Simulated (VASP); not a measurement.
# Bi2Te2PbS2 (R-3m) in VASP: single point with PBEsol

Aim: the single point of Bi2Te2PbS2 with PBEsol.

All numbers are computed with VASP 6.6.1; they aren't measurements. Logs are shortened: lines on timing, memory, paths and dates and some standing lists are left out, and cuts for length are marked.

## 1. The cell of the first run

It takes space group R-3m (No. 166, trigonal). The conventional cell has a = 4.270 Å, b = 4.270 Å, c = 40.413 Å, α = 90.00°, β = 90.00°, γ = 120.00°. Bi (site symmetry 3m) has 3 S at 3.02 Å and 3 Te at 3.04 Å within 4.0 Å. Within 4.0 Å of Te (site symmetry 3m) lie 3 Bi at 3.04 Å and 3 Te at 3.90 Å. Within 3.9 Å of Pb (site symmetry -3m) lie 6 S at 2.99 Å. S (site symmetry 3m) has 3 Pb at 2.99 Å and 3 Bi at 3.02 Å within 3.9 Å.

## 2. Single point, PBEsol

The input, INCAR:

```
SYSTEM = Bi2Te2PbS2
ALGO     = Normal         ! electronic algorithm
EDIFF    = 1E-6           ! SCF threshold, eV
ENCUT    = 520            ! plane-wave cutoff, eV
GGA      = PS             ! functional
ISIF     = 2              ! what is computed and relaxed
ISMEAR   = 0              ! smearing method
LASPH    = .True.         ! aspherical terms in the spheres
LCHARG   = .False.        ! write CHGCAR
LREAL    = .False.        ! projectors in reciprocal space
LUSENCCL = .False.      
LWAVE    = .False.        ! write WAVECAR
NBANDS   = 43             ! bands
NELM     = 80             ! most SCF steps
PREC     = Accurate       ! precision mode
SIGMA    = 0.01           ! smearing width, eV
```

The input, KPOINTS:

```
k-points
0
Gamma
  4 4 4
  0 0 0
```

The input, POSCAR:

```
Bi2Te2PbS2
1.0
    2.1350500000      1.2326716922     13.4709566667
   -2.1350500000      1.2326716922     13.4709566667
    0.0000000000     -2.4653433845     13.4709566667
Bi Te Pb S
2 2 1 2
Direct
    0.5813900000      0.5813900000      0.5813900000
    0.4186100000      0.4186100000      0.4186100000
    0.8706600000      0.8706600000      0.8706600000
    0.1293400000      0.1293400000      0.1293400000
    0.0000000000      0.0000000000      0.0000000000
    0.2913400000      0.2913400000      0.2913400000
    0.7086600000      0.7086600000      0.7086600000
```

Potentials or basis: VASP PAW PBE potentials, release 64 (Bi_d, Te, Pb_d, S).

Command:

```
> cat potpaw_PBE.64/Bi_d/POTCAR potpaw_PBE.64/Te/POTCAR potpaw_PBE.64/Pb_d/POTCAR potpaw_PBE.64/S/POTCAR > POTCAR
> mpirun -np 1 vasp_std > vasp.out
```

OUTCAR:

```text
SYSTEM = Bi2Te2PbS2
   EDIFF = 1E-6
   ENCUT = 520
   GGA = PS
   ISIF = 2
   ISMEAR = 0
   LASPH = .True.
   LREAL = .False.
   NELM = 80
   PREC = Accurate

 ion  position               nearest neighbor table
   1  0.581  0.581  0.581-   6 3.02   6 3.02   6 3.02   3 3.04   3 3.04   3 3.04
   2  0.419  0.419  0.419-   7 3.02   7 3.02   7 3.02   4 3.04   4 3.04   4 3.04
   3  0.871  0.871  0.871-   1 3.04   1 3.04   1 3.04
   4  0.129  0.129  0.129-   2 3.04   2 3.04   2 3.04
   5  0.000  0.000  0.000-   7 2.99   7 2.99   6 2.99   6 2.99   7 2.99   6 2.99
   6  0.291  0.291  0.291-   5 2.99   5 2.99   5 2.99   1 3.02   1 3.02   1 3.02
   7  0.709  0.709  0.709-   5 2.99   5 2.99   5 2.99   2 3.02   2 3.02   2 3.02

  LATTYP: Found a trigonal (rhomboedric) cell.
 ALAT       =    13.6946920929
 COS(alpha) =     0.9513882169

  Lattice vectors:

 A1 = (   2.1350500000,   1.2326716922,  13.4709566667)
 A2 = (  -2.1350500000,   1.2326716922,  13.4709566667)
 A3 = (   0.0000000000,  -2.4653433845,  13.4709566667)

Analysis of symmetry for initial positions (statically):
=====================================================================
 Subroutine PRICEL returns:
 Original cell was already a primitive cell.

 Routine SETGRP: Setting up the symmetry group for a
 trigonal (rhombohedral) supercell.

 Subroutine GETGRP returns: Found 12 space group operations
 (whereof 12 operations were pure point group operations)
 out of a pool of 12 trial point group operations.

The static configuration has the point symmetry D_3d.

Analysis of symmetry for dynamics (positions and initial velocities):
=====================================================================
 Subroutine PRICEL returns:
 Original cell was already a primitive cell.

 Routine SETGRP: Setting up the symmetry group for a
 trigonal (rhombohedral) supercell.

 Subroutine GETGRP returns: Found 12 space group operations
 (whereof 12 operations were pure point group operations)
 out of a pool of 12 trial point group operations.

The dynamic configuration has the point symmetry D_3d.

 Subroutine INISYM returns: Found 12 space group operations
 (whereof 12 operations are pure point group operations),
 and found     1 'primitive' translations

----------------------------------------------------------------------------------------

                                     Primitive cell

  volume of cell :     212.7185

  direct lattice vectors                    reciprocal lattice vectors
     2.135050000  1.232671692 13.470956667     0.234186553  0.135207669  0.024744593
    -2.135050000  1.232671692 13.470956667    -0.234186553  0.135207669  0.024744593
     0.000000000 -2.465343385 13.470956667     0.000000000 -0.270415339  0.024744593

  length of vectors
    13.694692093 13.694692093 13.694692093     0.271545117  0.271545117  0.271545117

  position of ions in fractional coordinates (direct lattice)
     0.581390000  0.581390000  0.581390000
     0.418610000  0.418610000  0.418610000
     0.870660000  0.870660000  0.870660000
     0.129340000  0.129340000  0.129340000
     0.000000000  0.000000000  0.000000000
     0.291340000  0.291340000  0.291340000
     0.708660000  0.708660000  0.708660000

  ion indices of the primitive-cell ions
   primitive index   ion index
                 1           1
                 2           2
                 3           3
                 4           4
                 5           5
                 6           6
                 7           7

----------------------------------------------------------------------------------------

 KPOINTS: k-points

Automatic generation of k-mesh.
 Grid dimensions read from file:
 generate k-points for:    4    4    4

 Generating k-lattice:

  Cartesian coordinates                     Fractional coordinates (reciprocal lattice)
     0.058546638  0.033801917  0.006186148     0.250000000  0.000000000  0.000000000
    -0.058546638  0.033801917  0.006186148     0.000000000  0.250000000  0.000000000
     0.000000000 -0.067603835  0.006186148     0.000000000  0.000000000  0.250000000

  Length of vectors
     0.067886279  0.067886279  0.067886279

  Shift w.r.t. Gamma in fractional coordinates (k-lattice)
     0.000000000  0.000000000  0.000000000

 Subroutine IBZKPT returns following result:
 ===========================================

 Found     13 irreducible k-points:

 Following reciprocal coordinates:
            Coordinates               Weight
  0.000000  0.000000  0.000000      1.000000
  0.250000  0.000000  0.000000      6.000000
  0.500000  0.000000  0.000000      3.000000
  0.250000  0.250000  0.000000      6.000000
  0.500000  0.250000  0.000000     12.000000
 -0.250000  0.250000  0.000000      6.000000
  0.500000  0.500000  0.000000      3.000000
  0.250000  0.250000  0.250000      2.000000
  0.500000  0.250000  0.250000      6.000000
 -0.250000  0.250000  0.250000      6.000000
  0.500000  0.500000  0.250000      6.000000
 -0.250000  0.500000  0.250000      6.000000
  0.500000  0.500000  0.500000      1.000000
   k-points           NKPTS =     13   k-points in BZ     NKDIM =     13   number of bands    NBANDS=     43
   number of dos      NEDOS =    301   number of ions     NIONS =      7
   total plane-waves  NPLWV = ******
   dimension x,y,z NGX =   108 NGY =  108 NGZ =  108
   dimension x,y,z NGXF=   216 NGYF=  216 NGZF=  216
   ions per type =               2   2   1   2
   NGX,Y,Z   is equivalent  to a cutoff of  13.11, 13.11, 13.11 a.u.
   NGXF,Y,Z  is equivalent  to a cutoff of  26.22, 26.22, 26.22 a.u.
 SYSTEM =  Bi2Te2PbS2
   PREC   = accura    normal or accurate (medium, high low for compatibility)
   ISTART =      0    job   : 0-new  1-cont  2-samecut
   ICHARG =      2    charge: 1-file 2-atom 10-const
   ISPIN  =      1    spin polarized calculation?
   LNONCOLLINEAR =      F non collinear calculations
   LSORBIT =      F    spin-orbit coupling
   LASPH  =      T    aspherical Exc in radial PAW
   ENCUT  =  520.0 eV  38.22 Ry    6.18 a.u.  25.46 25.46 25.46*2*pi/ulx,y,z
   NELM   =     80;   NELMIN=  2; NELMDL= -5     # of ELM steps
   EDIFF  = 0.1E-05   stopping-criterion for ELM
   LREAL  =      F    real-space projection
   EDIFFG = 0.1E-04   stopping-criterion for IOM
   NSW    =      0    number of steps for IOM
   IBRION =     -1    ionic relax: 0-MD 1-quasi-New 2-CG
   NFREE  =      0    steps in history (QN), initial steepest desc. (CG)
   ISIF   =      2    stress and relaxation
   ISYM   =      2    0-nonsym 1-usesym 2-fastsym
   POTIM  = 0.5000    time-step for ionic-motion
   TEBEG  =    0.0;   TEEND  =   0.0 temperature during run
   PSTRESS=    0.0 pullay stress
   NELECT =      68.0000    total number of electrons
   NUPDOWN=      -1.0000    fix difference up-down
   EMIN   =  10.00;   EMAX   =-10.00  energy-range for DOS
   EFERMI =   0.00;   METHOD = LEGACY
   ISMEAR =     0;   SIGMA  =   0.01  broadening in eV -4-tet -1-fermi 0-gaus
   EFERMI_NEDOS =   21; number of points for ismear=-14 and -15
   IALGO  =     38    algorithm
   IMIX   =      4    mixing-type and parameters
     AMIX     =   0.40;   BMIX     =  1.00
     AMIX_MAG =   1.60;   BMIX_MAG =  1.00
  volume/ion in A,a.u.               =      30.39       205.07
  Fermi-wavevector in a.u.,A,eV,Ry     =   1.119376  2.115314 17.048143  1.253003
  Thomas-Fermi vector in A             =   2.256015
   LORBIT       =      0    0 simple, 1 ext, 2 COOP (PROOUT), +10 PAW based schemes
   GGA     = PS    functional components
   LHFCALC =     F    Hartree Fock is set to
   AEXX    =    0.0000 exact exchange contribution
   IVDW    =     0    specifies the selected vdW correction
   LEPSILON=     F    determine dielectric tensor
   LRPA    =     F    only Hartree local field effects (RPA)
 non-spin polarized calculation
 Gauss-broadening in eV      SIGMA  =   0.01
  energy-cutoff  :      520.00
  volume of cell :      212.72
 maximum number of plane-waves:      5746
 NGX is ok and might be reduce to   108
   NGX = 51   NGY = 51   NGZ = 51

 number of electron      68.0000001 magnetization

 Free energy of the ion-electron system (eV)
  ---------------------------------------------------
  ext. energy  EPLUGINS =         0.00000000
  ---------------------------------------------------
  free energy    TOTEN  =       -30.90446650 eV

  energy without entropy =      -30.90446650  energy(sigma->0) =      -30.90446650

 E-fermi :   5.4999     XC(G=0):  -9.5410

 val. band max:        5.4501435189   @ k =   0.5000   0.5000   0.5000
 cond. band min:       5.6998741820   @ k =   0.5000   0.5000   0.5000
 fundamental gap:      0.2497306632
 Fermi energy:         5.4998836779

 k-point     1 :       0.0000    0.0000    0.0000
  band No.  band energies     occupation
      1     -17.4599      2.00000
      2     -17.4599      2.00000
      3     -17.4598      2.00000
      4     -17.4598      2.00000
      5     -17.4543      2.00000
      6     -17.4542      2.00000
[... 35 lines left out ...]
     42       9.1777      0.00000
     43       9.1777      0.00000

 k-point     2 :       0.2500    0.0000    0.0000
  band No.  band energies     occupation
      1     -17.4651      2.00000
      2     -17.4651      2.00000
      3     -17.4525      2.00000
      4     -17.4525      2.00000
      5     -17.4523      2.00000
      6     -17.4523      2.00000
[... 35 lines left out ...]
     42       9.3171      0.00000
     43       9.3756      0.00000

 k-point     3 :       0.5000    0.0000    0.0000
  band No.  band energies     occupation
      1     -17.4720      2.00000
      2     -17.4719      2.00000
      3     -17.4560      2.00000
      4     -17.4560      2.00000
      5     -17.4514      2.00000
      6     -17.4514      2.00000
[... 413 lines left out ...]
      6     -17.4509      2.00000
[... 35 lines left out ...]
     42       9.5674      0.00000
     43       9.6255      0.00000

 k-point    13 :       0.5000    0.5000    0.5000
  band No.  band energies     occupation
      1     -17.4599      2.00000
      2     -17.4599      2.00000
      3     -17.4598      2.00000
      4     -17.4598      2.00000
      5     -17.4542      2.00000
      6     -17.4542      2.00000
[... 35 lines left out ...]
     42       9.0932      0.00000
     43       9.0932      0.00000

------------------------ aborting loop because EDIFF is reached ----------------------------------------

  FORCE on cell =-STRESS in cart. coord.  units (eV):
  Direction    XX          YY          ZZ          XY          YZ          ZX
  --------------------------------------------------------------------------------------
  -------------------------------------------------------------------------------------
  Total       -2.2665914     -2.2665914     -2.3565052      0.0000000      0.0000000     -0.0000000
  in kB      -17.0717740    -17.0717740    -17.7489974      0.0000000      0.0000000     -0.0000000
  external PRESSURE =     -17.2975152 kB  Pullay stress =       0.0000000 kB

 VOLUME and BASIS-vectors are now :
 -----------------------------------------------------------------------------
  energy-cutoff  :      520.00
  volume of cell :      212.72
      direct lattice vectors                 reciprocal lattice vectors
     2.135050000  1.232671692 13.470956667     0.234186553  0.135207669  0.024744593
    -2.135050000  1.232671692 13.470956667    -0.234186553  0.135207669  0.024744593
     0.000000000 -2.465343385 13.470956667     0.000000000 -0.270415339  0.024744593

 POSITION                                       TOTAL-FORCE (eV/Angst)
 -----------------------------------------------------------------------------------
      0.00000     -0.00000     23.49564         0.000000      0.000000     -0.033209
      0.00000     -0.00000     16.91723         0.000000     -0.000000      0.033209
      0.00000     -0.00000     35.18587         0.000000     -0.000000      0.114712
      0.00000     -0.00000      5.22700         0.000000      0.000000     -0.114712
      0.00000      0.00000      0.00000         0.000000      0.000000     -0.000000
      0.00000     -0.00000     11.77389         0.000000     -0.000000      0.059964
      0.00000     -0.00000     28.63898         0.000000      0.000000     -0.059964
 -----------------------------------------------------------------------------------
    total drift:                                0.000000      0.000000      0.000000

  FREE ENERGIE OF THE ION-ELECTRON SYSTEM (eV)
  ---------------------------------------------------
  free  energy   TOTEN  =       -30.9044664977 eV

  energy  without entropy=      -30.9044664977  energy(sigma->0) =      -30.90446650
```

Run time: 57 s. Hardware: 1 × NVIDIA H100 80GB with 1 thread of AMD EPYC 7R13 (Zen 3), shared host; peak memory 2.4 GiB.

What came out:

```yaml
Free_energy: -30.9045 eV
Pressure: -1.7 GPa
Largest_force: 0.115 eV/Å
Band_gap_on_the_k_mesh: 0.25 eV
```

Forces on the atoms (eV/Å):
```
Bi   0.000  0.000 -0.033
Bi   0.000  0.000  0.033
Te   0.000  0.000  0.115
Te   0.000  0.000 -0.115
Pb   0.000  0.000  0.000
S    0.000  0.000  0.060
S    0.000  0.000 -0.060
```

Levels at points of the mesh, in eV from the valence-band top:
```csv
k point,band 32,band 33,band 34,band 35,band 36,band 37
"(0.00, 0.00, 0.00)",-0.87,-0.87,-0.46,0.76,1.24,1.56
"(0.50, 0.00, 0.00)",-1.46,-1.43,-0.82,1.27,1.80,2.01
"(0.50, 0.50, 0.00)",-1.67,-1.15,-0.56,0.83,1.83,2.32
"(0.50, 0.50, 0.50)",-0.81,-0.81,0.00,0.25,1.35,1.35
```

Caveat: the k points lie up to 0.43 Å⁻¹ apart; semilocal functionals underestimate gaps, and a narrow one can read as zero; the PAW data sets were made with another functional, which shifts forces and pressure a little; spin-orbit coupling is left out, which moves the levels of the heavy elements.
